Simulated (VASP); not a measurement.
# AlRh (Pm-3m) in VASP: a series of runs

The runs below take AlRh through single point, with PBEsol.

Everything below comes from runs of VASP 6.6.1. Logs are shortened: lines on timing, memory, paths and dates and some standing lists are left out, and cuts for length are marked.

**1. Starting point**

The structure is cubic, space group Pm-3m (No. 221). Conventional cell: a = 3.026 Å, b = 3.026 Å, c = 3.026 Å, α = 90.00°, β = 90.00°, γ = 90.00°. Al (site symmetry m-3m) is surrounded by 8 Rh at 2.62 Å. Rh (site symmetry m-3m) is surrounded by 8 Al at 2.62 Å.

The cell comes from a database or a generator and needn't be the stable form of this composition.

**2. Single point, PBEsol**

INCAR

```
ALGO = Normal
EDIFF = 1E-6
ENCUT = 520
GGA = PS
ISIF = 2
ISMEAR = -1
LASPH = T
LCHARG = F
LREAL = F
LWAVE = F
NBANDS = 16
NELM = 100
PREC = Accurate
SIGMA = 0.05
```

KPOINTS

```
k-points
0
Gamma
  10 10 10
```

POSCAR

```
AlRh
1.0
    3.0261372011      0.0000000000      0.0000000000
    0.0000000000      3.0261372011      0.0000000000
    0.0000000000      0.0000000000      3.0261372011
Al Rh
1 1
Direct
    0.0000000000      0.0000000000      0.0000000000
    0.5000000000      0.5000000000      0.5000000000
```

Potentials or basis: VASP PAW PBE potentials, release 64 (Al, Rh_pv).

Command:

```sh
> cat potpaw_PBE.64/Al/POTCAR potpaw_PBE.64/Rh_pv/POTCAR > POTCAR
> mpirun -np 1 vasp_std > vasp.out
```

OUTCAR:

```text
EDIFF = 1E-6
   ENCUT = 520
   GGA = PS
   ISIF = 2
   ISMEAR = -1
   LASPH = T
   LREAL = F
   NELM = 100
   PREC = Accurate

 ion  position               nearest neighbor table
   1  0.000  0.000  0.000-   2 2.62   2 2.62   2 2.62   2 2.62   2 2.62   2 2.62   2 2.62   2 2.62

   2  0.500  0.500  0.500-   1 2.62   1 2.62   1 2.62   1 2.62   1 2.62   1 2.62   1 2.62   1 2.62

  LATTYP: Found a simple cubic cell.
 ALAT       =     3.0261372011

  Lattice vectors:

 A1 = (   3.0261372011,   0.0000000000,   0.0000000000)
 A2 = (   0.0000000000,   3.0261372011,   0.0000000000)
 A3 = (   0.0000000000,   0.0000000000,   3.0261372011)

Analysis of symmetry for initial positions (statically):
=====================================================================
 Subroutine PRICEL returns:
 Original cell was already a primitive cell.

 Routine SETGRP: Setting up the symmetry group for a
 simple cubic supercell.

 Subroutine GETGRP returns: Found 48 space group operations
 (whereof 48 operations were pure point group operations)
 out of a pool of 48 trial point group operations.

The static configuration has the point symmetry O_h .

Analysis of symmetry for dynamics (positions and initial velocities):
=====================================================================
 Subroutine PRICEL returns:
 Original cell was already a primitive cell.

 Routine SETGRP: Setting up the symmetry group for a
 simple cubic supercell.

 Subroutine GETGRP returns: Found 48 space group operations
 (whereof 48 operations were pure point group operations)
 out of a pool of 48 trial point group operations.

The dynamic configuration has the point symmetry O_h .

 Subroutine INISYM returns: Found 48 space group operations
 (whereof 48 operations are pure point group operations),
 and found     1 'primitive' translations

----------------------------------------------------------------------------------------

                                     Primitive cell

  volume of cell :      27.7119

  direct lattice vectors                    reciprocal lattice vectors
     3.026137201  0.000000000  0.000000000     0.330454283  0.000000000  0.000000000
     0.000000000  3.026137201  0.000000000     0.000000000  0.330454283  0.000000000
     0.000000000  0.000000000  3.026137201     0.000000000  0.000000000  0.330454283

  length of vectors
     3.026137201  3.026137201  3.026137201     0.330454283  0.330454283  0.330454283

  position of ions in fractional coordinates (direct lattice)
     0.000000000  0.000000000  0.000000000
     0.500000000  0.500000000  0.500000000

  ion indices of the primitive-cell ions
   primitive index   ion index
                 1           1
                 2           2

----------------------------------------------------------------------------------------

 KPOINTS: k-points

Automatic generation of k-mesh.
 Grid dimensions read from file:
 generate k-points for:   10   10   10

 Generating k-lattice:

  Cartesian coordinates                     Fractional coordinates (reciprocal lattice)
     0.033045428  0.000000000  0.000000000     0.100000000  0.000000000  0.000000000
     0.000000000  0.033045428  0.000000000     0.000000000  0.100000000  0.000000000
     0.000000000  0.000000000  0.033045428     0.000000000  0.000000000  0.100000000

  Length of vectors
     0.033045428  0.033045428  0.033045428

  Shift w.r.t. Gamma in fractional coordinates (k-lattice)
     0.000000000  0.000000000  0.000000000

 Subroutine IBZKPT returns following result:
 ===========================================

 Found     56 irreducible k-points:

 Following reciprocal coordinates:
            Coordinates               Weight
  0.000000  0.000000  0.000000      1.000000
  0.100000  0.000000  0.000000      6.000000
  0.200000  0.000000  0.000000      6.000000
  0.300000  0.000000  0.000000      6.000000
  0.400000  0.000000  0.000000      6.000000
  0.500000  0.000000  0.000000      3.000000
[... 16 lines left out ...]
  0.200000  0.100000  0.100000     24.000000
  0.300000  0.100000  0.100000     24.000000
 [... further k-points ...]
   k-points           NKPTS =     56   k-points in BZ     NKDIM =     56   number of bands    NBANDS=     16
   number of dos      NEDOS =    301   number of ions     NIONS =      2
   total plane-waves  NPLWV =  13824
   dimension x,y,z NGX =    24 NGY =   24 NGZ =   24
   dimension x,y,z NGXF=    48 NGYF=   48 NGZF=   48
   ions per type =               1   1
   NGX,Y,Z   is equivalent  to a cutoff of  13.18, 13.18, 13.18 a.u.
   NGXF,Y,Z  is equivalent  to a cutoff of  26.37, 26.37, 26.37 a.u.
 SYSTEM =  unknown system
   PREC   = accura    normal or accurate (medium, high low for compatibility)
   ISTART =      0    job   : 0-new  1-cont  2-samecut
   ICHARG =      2    charge: 1-file 2-atom 10-const
   ISPIN  =      1    spin polarized calculation?
   LNONCOLLINEAR =      F non collinear calculations
   LSORBIT =      F    spin-orbit coupling
   LASPH  =      T    aspherical Exc in radial PAW
   ENCUT  =  520.0 eV  38.22 Ry    6.18 a.u.   5.63  5.63  5.63*2*pi/ulx,y,z
   NELM   =    100;   NELMIN=  2; NELMDL= -5     # of ELM steps
   EDIFF  = 0.1E-05   stopping-criterion for ELM
   LREAL  =      F    real-space projection
   EDIFFG = 0.1E-04   stopping-criterion for IOM
   NSW    =      0    number of steps for IOM
   IBRION =     -1    ionic relax: 0-MD 1-quasi-New 2-CG
   NFREE  =      0    steps in history (QN), initial steepest desc. (CG)
   ISIF   =      2    stress and relaxation
   ISYM   =      2    0-nonsym 1-usesym 2-fastsym
   POTIM  = 0.5000    time-step for ionic-motion
   TEBEG  =    0.0;   TEEND  =   0.0 temperature during run
   PSTRESS=    0.0 pullay stress
   NELECT =      18.0000    total number of electrons
   NUPDOWN=      -1.0000    fix difference up-down
   EMIN   =  10.00;   EMAX   =-10.00  energy-range for DOS
   EFERMI =   0.00;   METHOD = LEGACY
   ISMEAR =    -1;   SIGMA  =   0.05  broadening in eV -4-tet -1-fermi 0-gaus
   EFERMI_NEDOS =   21; number of points for ismear=-14 and -15
   IALGO  =     38    algorithm
   IMIX   =      4    mixing-type and parameters
     AMIX     =   0.40;   BMIX     =  1.00
     AMIX_MAG =   1.60;   BMIX_MAG =  1.00
  volume/ion in A,a.u.               =      13.86        93.50
  Fermi-wavevector in a.u.,A,eV,Ry     =   1.417785  2.679225 27.349266  2.010114
  Thomas-Fermi vector in A             =   2.538979
   LORBIT       =      0    0 simple, 1 ext, 2 COOP (PROOUT), +10 PAW based schemes
   GGA     = PS    functional components
   LHFCALC =     F    Hartree Fock is set to
   AEXX    =    0.0000 exact exchange contribution
   IVDW    =     0    specifies the selected vdW correction
   LEPSILON=     F    determine dielectric tensor
   LRPA    =     F    only Hartree local field effects (RPA)
 non-spin polarized calculation
  energy-cutoff  :      520.00
  volume of cell :       27.71
 maximum number of plane-waves:       768
 NGX is ok and might be reduce to    24
   NGX = 11   NGY = 11   NGZ = 11

 number of electron      17.9999996 magnetization

 Free energy of the ion-electron system (eV)
  ---------------------------------------------------
  ext. energy  EPLUGINS =         0.00000000
  ---------------------------------------------------
  free energy    TOTEN  =       -14.36522446 eV

  energy without entropy =      -14.36079058  energy(sigma->0) =      -14.36300752

 E-fermi :  10.8116     XC(G=0): -12.5103

 val. band max:       10.7840178733   @ k =   0.5000   0.3000   0.3000
 cond. band min:      10.8382789660   @ k =   0.5000   0.3000   0.0000
 fundamental gap:      0.0542610927
 Fermi energy:        10.8115789661

 k-point     1 :       0.0000    0.0000    0.0000
  band No.  band energies     occupation
      1     -35.7556      2.00000
      2     -35.7556      2.00000
      3     -35.7556      2.00000
      4       0.3140      2.00000
      5       6.1553      2.00000
      6       6.1553      2.00000
[... 8 lines left out ...]
     15      23.8198      0.00000
     16      29.8426      0.00000

 k-point     2 :       0.1000    0.0000    0.0000
  band No.  band energies     occupation
      1     -35.7674      2.00000
      2     -35.7546      2.00000
      3     -35.7546      2.00000
      4       0.4960      2.00000
      5       6.2104      2.00000
      6       6.2107      2.00000
[... 8 lines left out ...]
     15      24.4624      0.00000
     16      28.6709      0.00000

 k-point     3 :       0.2000    0.0000    0.0000
  band No.  band energies     occupation
      1     -35.7984      2.00000
      2     -35.7520      2.00000
      3     -35.7520      2.00000
      4       1.0286      2.00000
      5       6.2845      2.00000
      6       6.3611      2.00000
[... 8 lines left out ...]
     15      26.4483      0.00000
     16      26.7556      0.00000

 k-point     4 :       0.3000    0.0000    0.0000
  band No.  band energies     occupation
      1     -35.8366      2.00000
      2     -35.7489      2.00000
      3     -35.7489      2.00000
      4       1.8725      2.00000
      5       6.0934      2.00000
      6       6.5592      2.00000
[... 8 lines left out ...]
     15      24.8036      0.00000
     16      24.8036      0.00000

 k-point     5 :       0.4000    0.0000    0.0000
  band No.  band energies     occupation
      1     -35.8673      2.00000
      2     -35.7463      2.00000
      3     -35.7463      2.00000
      4       2.9599      2.00000
      5       5.3545      2.00000
      6       6.7311      2.00000
[... 8 lines left out ...]
     15      22.9819      0.00000
     16      22.9819      0.00000

 k-point     6 :       0.5000    0.0000    0.0000
  band No.  band energies     occupation
      1     -35.8789      2.00000
      2     -35.7453      2.00000
      3     -35.7453      2.00000
      4       4.0571      2.00000
      5       4.3314      2.00000
      6       6.7999      2.00000
[... 8 lines left out ...]
     15      21.7271      0.00000
     16      22.9168      0.00000

 k-point     7 :       0.1000    0.1000    0.0000
  band No.  band energies     occupation
      1     -35.7668      2.00000
      2     -35.7660      2.00000
      3     -35.7536      2.00000
      4       0.6755      2.00000
      5       6.2605      2.00000
      6       6.2770      2.00000
[... 8 lines left out ...]
     15      24.9711      0.00000
     16      27.5877      0.00000

 k-point     8 :       0.2000    0.1000    0.0000
  band No.  band energies     occupation
      1     -35.7973      2.00000
      2     -35.7638      2.00000
      3     -35.7510      2.00000
      4       1.2001      2.00000
      5       6.3453      2.00000
      6       6.4290      2.00000
[... 8 lines left out ...]
     15      25.7581      0.00000
     16      26.6816      0.00000

 k-point     9 :       0.3000    0.1000    0.0000
  band No.  band energies     occupation
      1     -35.8353      2.00000
      2     -35.7605      2.00000
      3     -35.7479      2.00000
      4       2.0285      2.00000
      5       6.1455      2.00000
      6       6.6277      2.00000
[... 8 lines left out ...]
     15      23.8916      0.00000
     16      24.7845      0.00000
[... 172 lines left out ...]
 k-point    19 :       0.4000    0.4000    0.0000
  band No.  band energies     occupation
      1     -35.8550      2.00000
      2     -35.8543      2.00000
      3     -35.7369      2.00000
      4       3.9601      2.00000
      5       6.0947      2.00000
      6       7.9387      2.00000
[... 8 lines left out ...]
     15      24.7564      0.00000
     16      25.1253      0.00000

 k-point    20 :       0.5000    0.4000    0.0000
  band No.  band energies     occupation
      1     -35.8660      2.00000
      2     -35.8533      2.00000
      3     -35.7359      2.00000
      4       4.0046      2.00000
      5       6.2772      2.00000
      6       8.0538      2.00000
[... 8 lines left out ...]
     15      24.6112      0.00000
     16      25.7251      0.00000

 k-point    21 :       0.5000    0.5000    0.0000
  band No.  band energies     occupation
      1     -35.8646      2.00000
      2     -35.8646      2.00000
      3     -35.7349      2.00000
      4       3.9616      2.00000
      5       6.5681      2.00000
      6       8.1362      2.00000
[... 8 lines left out ...]
     15      24.2246      0.00000
     16      24.6806      0.00000

 k-point    22 :       0.1000    0.1000    0.1000
  band No.  band energies     occupation
      1     -35.7662      2.00000
      2     -35.7650      2.00000
      3     -35.7650      2.00000
      4       0.8525      2.00000
      5       6.3300      2.00000
      6       6.3300      2.00000
[... 8 lines left out ...]
     15      25.4327      0.00000
     16      27.5948      0.00000

 k-point    23 :       0.2000    0.1000    0.1000
  band No.  band energies     occupation
      1     -35.7962      2.00000
      2     -35.7631      2.00000
      3     -35.7624      2.00000
      4       1.3686      2.00000
      5       6.4329      2.00000
      6       6.4758      2.00000
[... 8 lines left out ...]
     15      25.4633      0.00000
     16      26.1407      0.00000

 k-point    24 :       0.3000    0.1000    0.1000
  band No.  band energies     occupation
      1     -35.8341      2.00000
      2     -35.7597      2.00000
      3     -35.7592      2.00000
      4       2.1808      2.00000
      5       6.2206      2.00000
      6       6.6772      2.00000
[... 8 lines left out ...]
     15      23.8854      0.00000
     16      24.6740      0.00000

 [... further k-points ...]
[... 5 lines left out ...]
  --------------------------------------------------------------------------------------
  -------------------------------------------------------------------------------------
  Total       -1.7531100     -1.7531100     -1.7531100      0.0000000     -0.0000000      0.0000000
  in kB     -101.3570386   -101.3570386   -101.3570386      0.0000000     -0.0000000      0.0000000
  external PRESSURE =    -101.3570386 kB  Pullay stress =       0.0000000 kB

 VOLUME and BASIS-vectors are now :
 -----------------------------------------------------------------------------
  energy-cutoff  :      520.00
  volume of cell :       27.71
      direct lattice vectors                 reciprocal lattice vectors
     3.026137201  0.000000000  0.000000000     0.330454283  0.000000000  0.000000000
     0.000000000  3.026137201  0.000000000     0.000000000  0.330454283  0.000000000
     0.000000000  0.000000000  3.026137201     0.000000000  0.000000000  0.330454283

 POSITION                                       TOTAL-FORCE (eV/Angst)
 -----------------------------------------------------------------------------------
      0.00000      0.00000      0.00000         0.000000      0.000000      0.000000
      1.51307      1.51307      1.51307         0.000000      0.000000      0.000000
 -----------------------------------------------------------------------------------
    total drift:                                0.000000     -0.000000     -0.000000

  FREE ENERGIE OF THE ION-ELECTRON SYSTEM (eV)
  ---------------------------------------------------
  free  energy   TOTEN  =       -14.3652244581 eV

  energy  without entropy=      -14.3607905785  energy(sigma->0) =      -14.36300752
```

Run time: 6.9 s. Hardware: 1 thread of Intel Xeon 6975P-C (Granite Rapids), shared host; peak memory 0.15 GiB.

Results:

```
Free energy            : -14.3652 eV
Pressure               : -10.1 GPa
Band gap on the k mesh : none (metal or under the smearing width)
```

Levels at points of the mesh, in eV from the Fermi level:
```
           k point  band 7  band 8  band 9  band 10  band 11  band 12
(0.00, 0.00, 0.00)   -1.61   -1.61   -1.61     4.88     4.88     4.88
(0.50, 0.00, 0.00)   -3.02   -3.02   -1.42     0.23     6.73     9.76
(0.50, 0.50, 0.00)   -2.68   -2.43   -2.43    -0.54     3.25     4.05
(0.50, 0.50, 0.50)   -0.47   -0.47    1.53     2.81     2.81     2.81
```

Caveat: the PAW data sets were made with another functional, which shifts forces and pressure a little.

**3. Single point, PBEsol**

This run uses another cell than the first one, of 14.19 Å³/atom, 1.024 times its volume.

INCAR

```
SYSTEM = AlRh
ALGO = Normal
EDIFF = 1E-6
ENCUT = 520
GGA = PS
ISIF = 2
ISMEAR = -1
LASPH = .TRUE.
LCHARG = .FALSE.
LREAL = .FALSE.
LWAVE = .FALSE.
NBANDS = 16
NELM = 100
PREC = Accurate
SIGMA = 0.05
```

KPOINTS

```
k-points
0
G
  10 10 10
  0 0 0
```

POSCAR

```
AlRh
1.0
    3.0499660341      0.0000000000      0.0000000000
    0.0000000000      3.0499660341      0.0000000000
    0.0000000000      0.0000000000      3.0499660341
Al Rh
1 1
Direct
    0.0000000000      0.0000000000      0.0000000000
    0.5000000000      0.5000000000      0.5000000000
```

Potentials or basis: VASP PAW PBE potentials, release 64 (Al, Rh_pv).

Command:

```sh
> cat potpaw_PBE.64/Al/POTCAR potpaw_PBE.64/Rh_pv/POTCAR > POTCAR
> mpirun -np 1 vasp_std > vasp.out
```

Run time: 6.7 s. Hardware: 1 thread of Intel Xeon 6975P-C (Granite Rapids), shared host; peak memory 0.15 GiB.

It converged, with:

| Property | Result |
| --- | --- |
| Free energy | -14.3160 eV |
| Pressure | -13.8 GPa |
| Band gap on the k mesh | none (metal or under the smearing width) |

Levels at points of the mesh, in eV from the Fermi level:
| k point | band 5 | band 6 | band 7 | band 8 | band 9 | band 10 | band 11 | band 12 | band 13 | band 14 |
| --- | --- | --- | --- | --- | --- | --- | --- | --- | --- | --- |
| (0.00, 0.00, 0.00) | -4.49 | -4.49 | -1.56 | -1.56 | -1.56 | 4.81 | 4.81 | 4.81 | 9.29 | 9.29 |
| (0.50, 0.00, 0.00) | -6.39 | -3.87 | -2.93 | -2.93 | -1.38 | 0.21 | 6.77 | 9.68 | 9.68 | 10.68 |
| (0.50, 0.50, 0.00) | -4.10 | -2.58 | -2.58 | -2.36 | -2.36 | -0.53 | 3.17 | 3.88 | 9.36 | 13.30 |
| (0.50, 0.50, 0.50) | -5.39 | -5.39 | -0.46 | -0.46 | 1.42 | 2.82 | 2.82 | 2.82 | 6.26 | 6.26 |

Caveat: the PAW data sets were made with another functional, which shifts forces and pressure a little.

(Part 1 of 2 ends here.)
